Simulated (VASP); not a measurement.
# NbCrF6 (I4/mmm) in VASP: single point with LDA+U

Aim: the single point of NbCrF6 with LDA+U.

Everything below comes from runs of VASP 6.6.1. Logs are shortened: lines on timing, memory, paths and dates and some standing lists are left out, and cuts for length are marked.

## Step 1: The cell of the first run

Symmetry: I4/mmm, No. 139, tetragonal system. Conventional cell: a = 5.540 Å, b = 5.540 Å, c = 8.453 Å, α = 90.00°, β = 90.00°, γ = 90.00°. Within 2.4 Å of Nb (site symmetry 4/mmm) lie 6 F at 1.83 to 1.91 Å. Within 2.7 Å of Cr (site symmetry 4/mmm) lie 6 F at 2.01 to 2.40 Å. F (site symmetry m2m) has 1 Nb at 1.91 Å and 1 Cr at 2.01 Å within 2.5 Å. Within 2.5 Å of F (site symmetry 4mm) lie 1 Nb at 1.83 Å and 1 Cr at 2.40 Å.

## Step 2: Single point, LDA+U, collinear spin, antiferromagnetic start

The input, INCAR:

```
SYSTEM = NbCrF6
PREC     = Accurate       ! precision mode
ENCUT    = 520            ! plane-wave cutoff, eV
EDIFF    = 1E-7           ! SCF threshold, eV
ISMEAR   = -1             ! smearing method
SIGMA    = 0.1            ! smearing width, eV
LREAL    = Auto         
LASPH    = .True.         ! aspherical terms in the spheres
NELM     = 150            ! most SCF steps
ALGO     = Normal         ! electronic algorithm
ISIF     = 2              ! what is computed and relaxed
LWAVE    = .False.        ! write WAVECAR
LCHARG   = .True.         ! write CHGCAR
ISPIN    = 2              ! spin polarisation
MAGMOM   = 0.33 -0.33 3.53 -3.53 0.03 -0.03 -0.03 0.03 -0.03 0.03 -0.03 0.03 0.01 -0.01 0.01 -0.01 ! initial moments
LORBIT   = 11             ! projections on sites
LMAXMIX  = 4              ! l up to which the mixer works
LDAU     = .True.         ! DFT+U
LDAUTYPE = 2            
LDAUL    = -1 2 -1        ! shell
LDAUU    = 0 4.55 0       ! U, eV
LDAUJ    = 0 0 0        
LDAUPRINT= 1            
LVHAR    = .True.       
NBANDS   = 85             ! bands
KPAR     = 4
```

The input, KPOINTS:

```
regular mesh
0
Gamma
  4 8 8
  0 0 0
```

The input, POSCAR:

```
NbCrF6
1.0
   -5.5402000000      5.5402000000      8.4530000000
    0.0000000000      0.0000000000      8.4530000000
    0.0000000000      5.5402000000      0.0000000000
Nb Cr F
2 2 12
Direct
    0.0000000000      0.0000000000      0.0000000000
    0.5000000000      0.0000000000      0.0000000000
    0.0000000000      0.5000000000      0.0000000000
    0.5000000000      0.5000000000      0.0000000000
    0.7560000000      0.2440000000      0.4880000000
    0.2560000000      0.2440000000      0.4880000000
    0.7440000000      0.7560000000      0.0000000000
    0.2440000000      0.7560000000      0.0000000000
    0.7440000000      0.7560000000      0.5120000000
    0.2440000000      0.7560000000      0.5120000000
    0.2560000000      0.2440000000      0.0000000000
    0.7560000000      0.2440000000      0.0000000000
    0.0000000000      0.2160000000      0.0000000000
    0.5000000000      0.2160000000      0.0000000000
    0.0000000000      0.7840000000      0.0000000000
    0.5000000000      0.7840000000      0.0000000000
```

Potentials or basis: VASP PAW LDA potentials, release 64 (Nb_sv, Cr_pv, F).

Run with:

```sh
> cat potpaw_LDA.64/Nb_sv/POTCAR potpaw_LDA.64/Cr_pv/POTCAR potpaw_LDA.64/F/POTCAR > POTCAR
> mpirun -np 4 vasp_std > vasp.out
```

OUTCAR:

```text
SYSTEM = NbCrF6
   PREC = Accurate
   ENCUT = 520
   EDIFF = 1E-7
   ISMEAR = -1
   LREAL = Auto
   LASPH = .True.
   NELM = 150
   ISIF = 2
   ISPIN = 2
   LORBIT = 11

 ion  position               nearest neighbor table
   1  0.000  0.000  0.000-  13 1.83  15 1.83  10 1.91  12 1.91   5 1.91   8 1.91
   2  0.500  0.000  0.000-  14 1.83  16 1.83   9 1.91  11 1.91   6 1.91   7 1.91
   3  0.000  0.500  0.000-   9 2.01   7 2.01  11 2.01   6 2.01  15 2.40  13 2.40
   4  0.500  0.500  0.000-  10 2.01   8 2.01  12 2.01   5 2.01  16 2.40  14 2.40
   5  0.756  0.244  0.488-   1 1.91   4 2.01
   6  0.256  0.244  0.488-   2 1.91   3 2.01
   7  0.744  0.756  0.000-   2 1.91   3 2.01
   8  0.244  0.756  0.000-   1 1.91   4 2.01
   9  0.744  0.756  0.512-   2 1.91   3 2.01
  10  0.244  0.756  0.512-   1 1.91   4 2.01
  11  0.256  0.244  0.000-   2 1.91   3 2.01
  12  0.756  0.244  0.000-   1 1.91   4 2.01
  13  0.000  0.216  0.000-   1 1.83   3 2.40
  14  0.500  0.216  0.000-   2 1.83   4 2.40
  15  0.000  0.784  0.000-   1 1.83   3 2.40
  16  0.500  0.784  0.000-   2 1.83   4 2.40

  LATTYP: Found a simple tetragonal cell.
 ALAT       =     5.5402000000
 C/A-ratio  =     1.5257571929

  Lattice vectors:

 A1 = (   5.5402000000,   0.0000000000,   0.0000000000)
 A2 = (   0.0000000000,   5.5402000000,   0.0000000000)
 A3 = (   0.0000000000,   0.0000000000,   8.4530000000)

Analysis of symmetry for initial positions (statically):
=====================================================================
 Subroutine PRICEL returns following result:

  LATTYP: Found a body centered tetragonal cell.
 ALAT       =     5.5402000000
 C/A-ratio  =     1.5257571929
[... 12 lines left out ...]
 Subroutine GETGRP returns: Found 16 space group operations
 (whereof 16 operations were pure point group operations)
 out of a pool of 16 trial point group operations.

The static configuration has the point symmetry D_4h.

Analysis of symmetry for dynamics (positions and initial velocities):
=====================================================================
 Subroutine PRICEL returns following result:

  LATTYP: Found a body centered tetragonal cell.
 ALAT       =     5.5402000000
 C/A-ratio  =     1.5257571929
[... 12 lines left out ...]
 Subroutine GETGRP returns: Found 16 space group operations
 (whereof 16 operations were pure point group operations)
 out of a pool of 16 trial point group operations.

The dynamic configuration has the point symmetry D_4h.

Analysis of structural, dynamic, and magnetic symmetry:
=====================================================================
 Subroutine PRICEL returns following result:

  LATTYP: Found a body centered tetragonal cell.
 ALAT       =     5.5402000000
 C/A-ratio  =     1.5257571929
[... 12 lines left out ...]
 Subroutine GETGRP returns: Found 16 space group operations
 (whereof 16 operations were pure point group operations)
 out of a pool of 16 trial point group operations.

The overall configuration has the point symmetry D_4h.

 Subroutine INISYM returns: Found 16 space group operations
 (whereof 16 operations are pure point group operations),
 and found     2 'primitive' translations

----------------------------------------------------------------------------------------
[... 174 lines left out ...]
  o =  0.0458  v =  0.0000  0.0000  0.0000  0.0000  0.0000  0.0000  0.0000 -0.0000 -0.0000  1.0000      0.0000  0.0000  0.0000  0.0000  0.0000  0.0000  0.0000  0.0000  0.0000  0.0000
  o =  0.0978  v =  0.0000  0.0000  0.0000  0.0000  0.0000  1.0000  0.0000  0.0000  0.0000  0.0000      0.0000  0.0000  0.0000  0.0000  0.0000  0.0000  0.0000  0.0000  0.0000  0.0000
  o =  0.1589  v =  1.0000  0.0000  0.0000  0.0000  0.0000  0.0000  0.0000  0.0000  0.0000  0.0000      0.0000  0.0000  0.0000  0.0000  0.0000  0.0000  0.0000  0.0000  0.0000  0.0000
  o =  0.9363  v =  0.0000 -0.0551 -0.0000  0.9985 -0.0000  0.0000  0.0000  0.0000  0.0000  0.0000      0.0000  0.0000  0.0000  0.0000  0.0000  0.0000  0.0000  0.0000  0.0000  0.0000
  o =  0.9363  v =  0.0000  0.9985  0.0000  0.0551 -0.0000  0.0000  0.0000  0.0000  0.0000  0.0000      0.0000  0.0000  0.0000  0.0000  0.0000  0.0000  0.0000  0.0000  0.0000  0.0000
  o =  0.9458  v =  0.0000  0.0000  0.0000  0.0000  1.0000  0.0000  0.0000  0.0000  0.0000  0.0000      0.0000  0.0000  0.0000  0.0000  0.0000  0.0000  0.0000  0.0000  0.0000  0.0000
  o =  0.9525  v =  0.0000 -0.0000  1.0000  0.0000 -0.0000  0.0000  0.0000  0.0000  0.0000  0.0000      0.0000  0.0000  0.0000  0.0000  0.0000  0.0000  0.0000  0.0000  0.0000  0.0000

atom =   4  type =  2  l = 2

 onsite density matrix

spin component  1

  0.0978 -0.0000 -0.0000 -0.0000 -0.0000
 -0.0000  0.0152 -0.0000  0.0000  0.0000
 -0.0000 -0.0000  0.0395 -0.0000 -0.0000
 -0.0000  0.0000 -0.0000  0.0152  0.0000
 -0.0000  0.0000 -0.0000  0.0000  0.0458

spin component  2

  0.1589  0.0000 -0.0000  0.0000 -0.0000
  0.0000  0.9363 -0.0000  0.0000  0.0000
 -0.0000 -0.0000  0.9525  0.0000 -0.0000
  0.0000  0.0000  0.0000  0.9363 -0.0000
 -0.0000  0.0000 -0.0000 -0.0000  0.9458

 occupancies and eigenvectors

  o =  0.0152  v =  0.0000  0.0047 -0.0000  1.0000  0.0000  0.0000  0.0000  0.0000  0.0000  0.0000      0.0000  0.0000  0.0000  0.0000  0.0000  0.0000  0.0000  0.0000  0.0000  0.0000
  o =  0.0152  v =  0.0000  1.0000 -0.0000 -0.0047 -0.0000  0.0000  0.0000  0.0000  0.0000  0.0000      0.0000  0.0000  0.0000  0.0000  0.0000  0.0000  0.0000  0.0000  0.0000  0.0000
  o =  0.0395  v =  0.0000  0.0000  1.0000  0.0000  0.0000  0.0000  0.0000  0.0000  0.0000  0.0000      0.0000  0.0000  0.0000  0.0000  0.0000  0.0000  0.0000  0.0000  0.0000  0.0000
  o =  0.0458  v =  0.0000 -0.0000  0.0000  0.0000 -1.0000  0.0000  0.0000  0.0000  0.0000  0.0000      0.0000  0.0000  0.0000  0.0000  0.0000  0.0000  0.0000  0.0000  0.0000  0.0000
  o =  0.0978  v =  1.0000  0.0000  0.0000  0.0000  0.0000  0.0000  0.0000  0.0000  0.0000  0.0000      0.0000  0.0000  0.0000  0.0000  0.0000  0.0000  0.0000  0.0000  0.0000  0.0000
  o =  0.1589  v =  0.0000  0.0000  0.0000  0.0000  0.0000  1.0000  0.0000  0.0000  0.0000  0.0000      0.0000  0.0000  0.0000  0.0000  0.0000  0.0000  0.0000  0.0000  0.0000  0.0000
  o =  0.9363  v =  0.0000  0.0000  0.0000  0.0000  0.0000  0.0000  0.9991 -0.0000  0.0416  0.0000      0.0000  0.0000  0.0000  0.0000  0.0000  0.0000  0.0000  0.0000  0.0000  0.0000
  o =  0.9363  v =  0.0000  0.0000  0.0000  0.0000  0.0000  0.0000  0.0416 -0.0000 -0.9991  0.0000      0.0000  0.0000  0.0000  0.0000  0.0000  0.0000  0.0000  0.0000  0.0000  0.0000
  o =  0.9458  v =  0.0000  0.0000  0.0000  0.0000  0.0000  0.0000 -0.0000  0.0000  0.0000  1.0000      0.0000  0.0000  0.0000  0.0000  0.0000  0.0000  0.0000  0.0000  0.0000  0.0000
  o =  0.9525  v =  0.0000  0.0000  0.0000  0.0000  0.0000  0.0000 -0.0000 -1.0000  0.0000  0.0000      0.0000  0.0000  0.0000  0.0000  0.0000  0.0000  0.0000  0.0000  0.0000  0.0000

 number of electron     134.0000027 magnetization      -0.0000000

 Free energy of the ion-electron system (eV)
  ---------------------------------------------------
  ext. energy  EPLUGINS =         0.00000000
  ---------------------------------------------------
  free energy    TOTEN  =      -108.77025734 eV

  energy without entropy =     -108.50466244  energy(sigma->0) =     -108.63745989

 E-fermi :   3.5958     XC(G=0):  -8.9235

 val. band max:        3.5941209701   @ k =  -0.2500   0.0000   0.2500
 cond. band min:       3.6221046438   @ k =   0.2500   0.5000   0.3750
 fundamental gap:      0.0279836737
 Fermi energy:         3.5957785770

 spin component 1

 k-point     1 :       0.0000    0.0000    0.0000
  band No.  band energies     occupation
      1     -54.2917      1.00000
      2     -53.8348      1.00000
      3     -41.9900      1.00000
      4     -41.9900      1.00000
      5     -41.3579      1.00000
      6     -38.6914      1.00000
[... 3929 lines left out ...]
     78       6.3632      0.00000
     79       6.3728      0.00000

 [... further k-points ...]

 [bands above 79 left out]

------------------------ aborting loop because EDIFF is reached ----------------------------------------

  FORCE on cell =-STRESS in cart. coord.  units (eV):
  Direction    XX          YY          ZZ          XY          YZ          ZX
  --------------------------------------------------------------------------------------
  -------------------------------------------------------------------------------------
  Total       12.0981111     12.0981111     18.1418755      0.0000000     -0.0000000      0.0000000
  in kB       74.7078771     74.7078771    112.0291421      0.0000000     -0.0000000      0.0000000
  external PRESSURE =      87.1482988 kB  Pullay stress =       0.0000000 kB

 VOLUME and BASIS-vectors are now :
 -----------------------------------------------------------------------------
  energy-cutoff  :      520.00
  volume of cell :      259.45
      direct lattice vectors                 reciprocal lattice vectors
    -5.540200000  5.540200000  8.453000000    -0.180498899  0.000000000  0.000000000
     0.000000000  0.000000000  8.453000000     0.180498899  0.000000000  0.118301195
     0.000000000  5.540200000  0.000000000     0.180498899  0.180498899  0.000000000

 POSITION                                       TOTAL-FORCE (eV/Angst)
 -----------------------------------------------------------------------------------
      0.00000      0.00000      0.00000         0.000000     -0.000000      0.000000
     -2.77010      2.77010      4.22650         0.000000     -0.000000      0.000000
      0.00000      0.00000      4.22650         0.000000     -0.000000      0.000000
     -2.77010      2.77010      8.45300         0.000000     -0.000000      0.000000
     -4.18839      6.89201      8.45300         1.497536      1.497536      0.000000
     -1.41829      4.12191      4.22650         1.497536      1.497536      0.000000
[... 8 lines left out ...]
      0.00000      0.00000      6.62715         0.000000     -0.000000     -3.247597
     -2.77010      2.77010     10.85365         0.000000     -0.000000     -3.247597
 -----------------------------------------------------------------------------------
    total drift:                                0.000000      0.000000      0.000000

  FREE ENERGIE OF THE ION-ELECTRON SYSTEM (eV)
  ---------------------------------------------------
  free  energy   TOTEN  =      -108.7702573381 eV

  energy  without entropy=     -108.5046624382  energy(sigma->0) =     -108.63745989

 total charge

# of ion       s       p       d       tot
------------------------------------------
    1        2.194   6.162   2.305  10.661
    2        2.194   6.162   2.305  10.661
    3        0.202   6.156   4.121  10.478
    4        0.202   6.156   4.121  10.478
    5        1.728   4.390   0.000   6.118
    6        1.728   4.390   0.000   6.118
[... 8 lines left out ...]
   15        1.738   4.372   0.000   6.109
   16        1.738   4.372   0.000   6.109
--------------------------------------------------
tot         25.567  77.239  12.851 115.657

 magnetization (x)

# of ion       s       p       d       tot
------------------------------------------
    1        0.004   0.006   0.688   0.698
    2       -0.004  -0.006  -0.688  -0.698
    3        0.067   0.012   3.706   3.785
    4       -0.067  -0.012  -3.706  -3.785
    5        0.001   0.020   0.000   0.021
    6       -0.001  -0.020   0.000  -0.021
[... 8 lines left out ...]
   15        0.002   0.010   0.000   0.012
   16       -0.002  -0.010   0.000  -0.012
--------------------------------------------------
tot          0.000   0.000   0.000   0.000
```

Run time: 21 min. Hardware: 4 MPI ranks of Intel Xeon 6975P-C (Granite Rapids), shared host; peak memory 1.2 GiB.

What came out:

```yaml
Free_energy: -108.7703 eV
Pressure: 8.7 GPa
Largest_force: 3.248 eV/Å
Band_gap_on_the_k_mesh: zero (filled and empty bands overlap)
Net_moment: 0.00 μB per cell
Site_moments: Nb +0.70, -0.70; Cr +3.79, -3.79; F +0.02, -0.02, +0.01, -0.01 (each value once) μB
Valence_electrons_inside_the_program's_atomic_spheres: Nb 10.66; Cr 10.48; F 6.12, 6.11 (each value once)
```

Forces on the atoms (eV/Å):
```
Nb   0.000  0.000  0.000
Nb   0.000  0.000  0.000
Cr   0.000  0.000  0.000
Cr   0.000  0.000  0.000
F    1.498  1.498  0.000
F    1.498  1.498  0.000
F   -1.498  1.498  0.000
F   -1.498  1.498  0.000
F   -1.498 -1.498  0.000
F   -1.498 -1.498  0.000
F    1.498 -1.498  0.000
F    1.498 -1.498  0.000
F    0.000  0.000  3.248
F    0.000  0.000  3.248
F    0.000  0.000 -3.248
F    0.000  0.000 -3.248
```

Eigenvalues of the final occupation matrices:
| site | spin | trace | eigenvalues |
| --- | --- | --- | --- |
| site 3 d | 1 | 3.93 | 0.16 0.94 0.94 0.95 0.95 |
| site 3 d | 2 | 0.21 | 0.02 0.02 0.04 0.05 0.10 |
| site 4 d | 1 | 0.21 | 0.02 0.02 0.04 0.05 0.10 |
| site 4 d | 2 | 3.93 | 0.16 0.94 0.94 0.95 0.95 |

Caveat: the cell stands under pressure; forces of over 1 eV/Å act on the atoms, so gaps and moduli don't describe the material at rest. The state reached can hang on the start; a lower one may exist.

The gap in the log of VASP goes by the Fermi energy; the results here count the filled bands.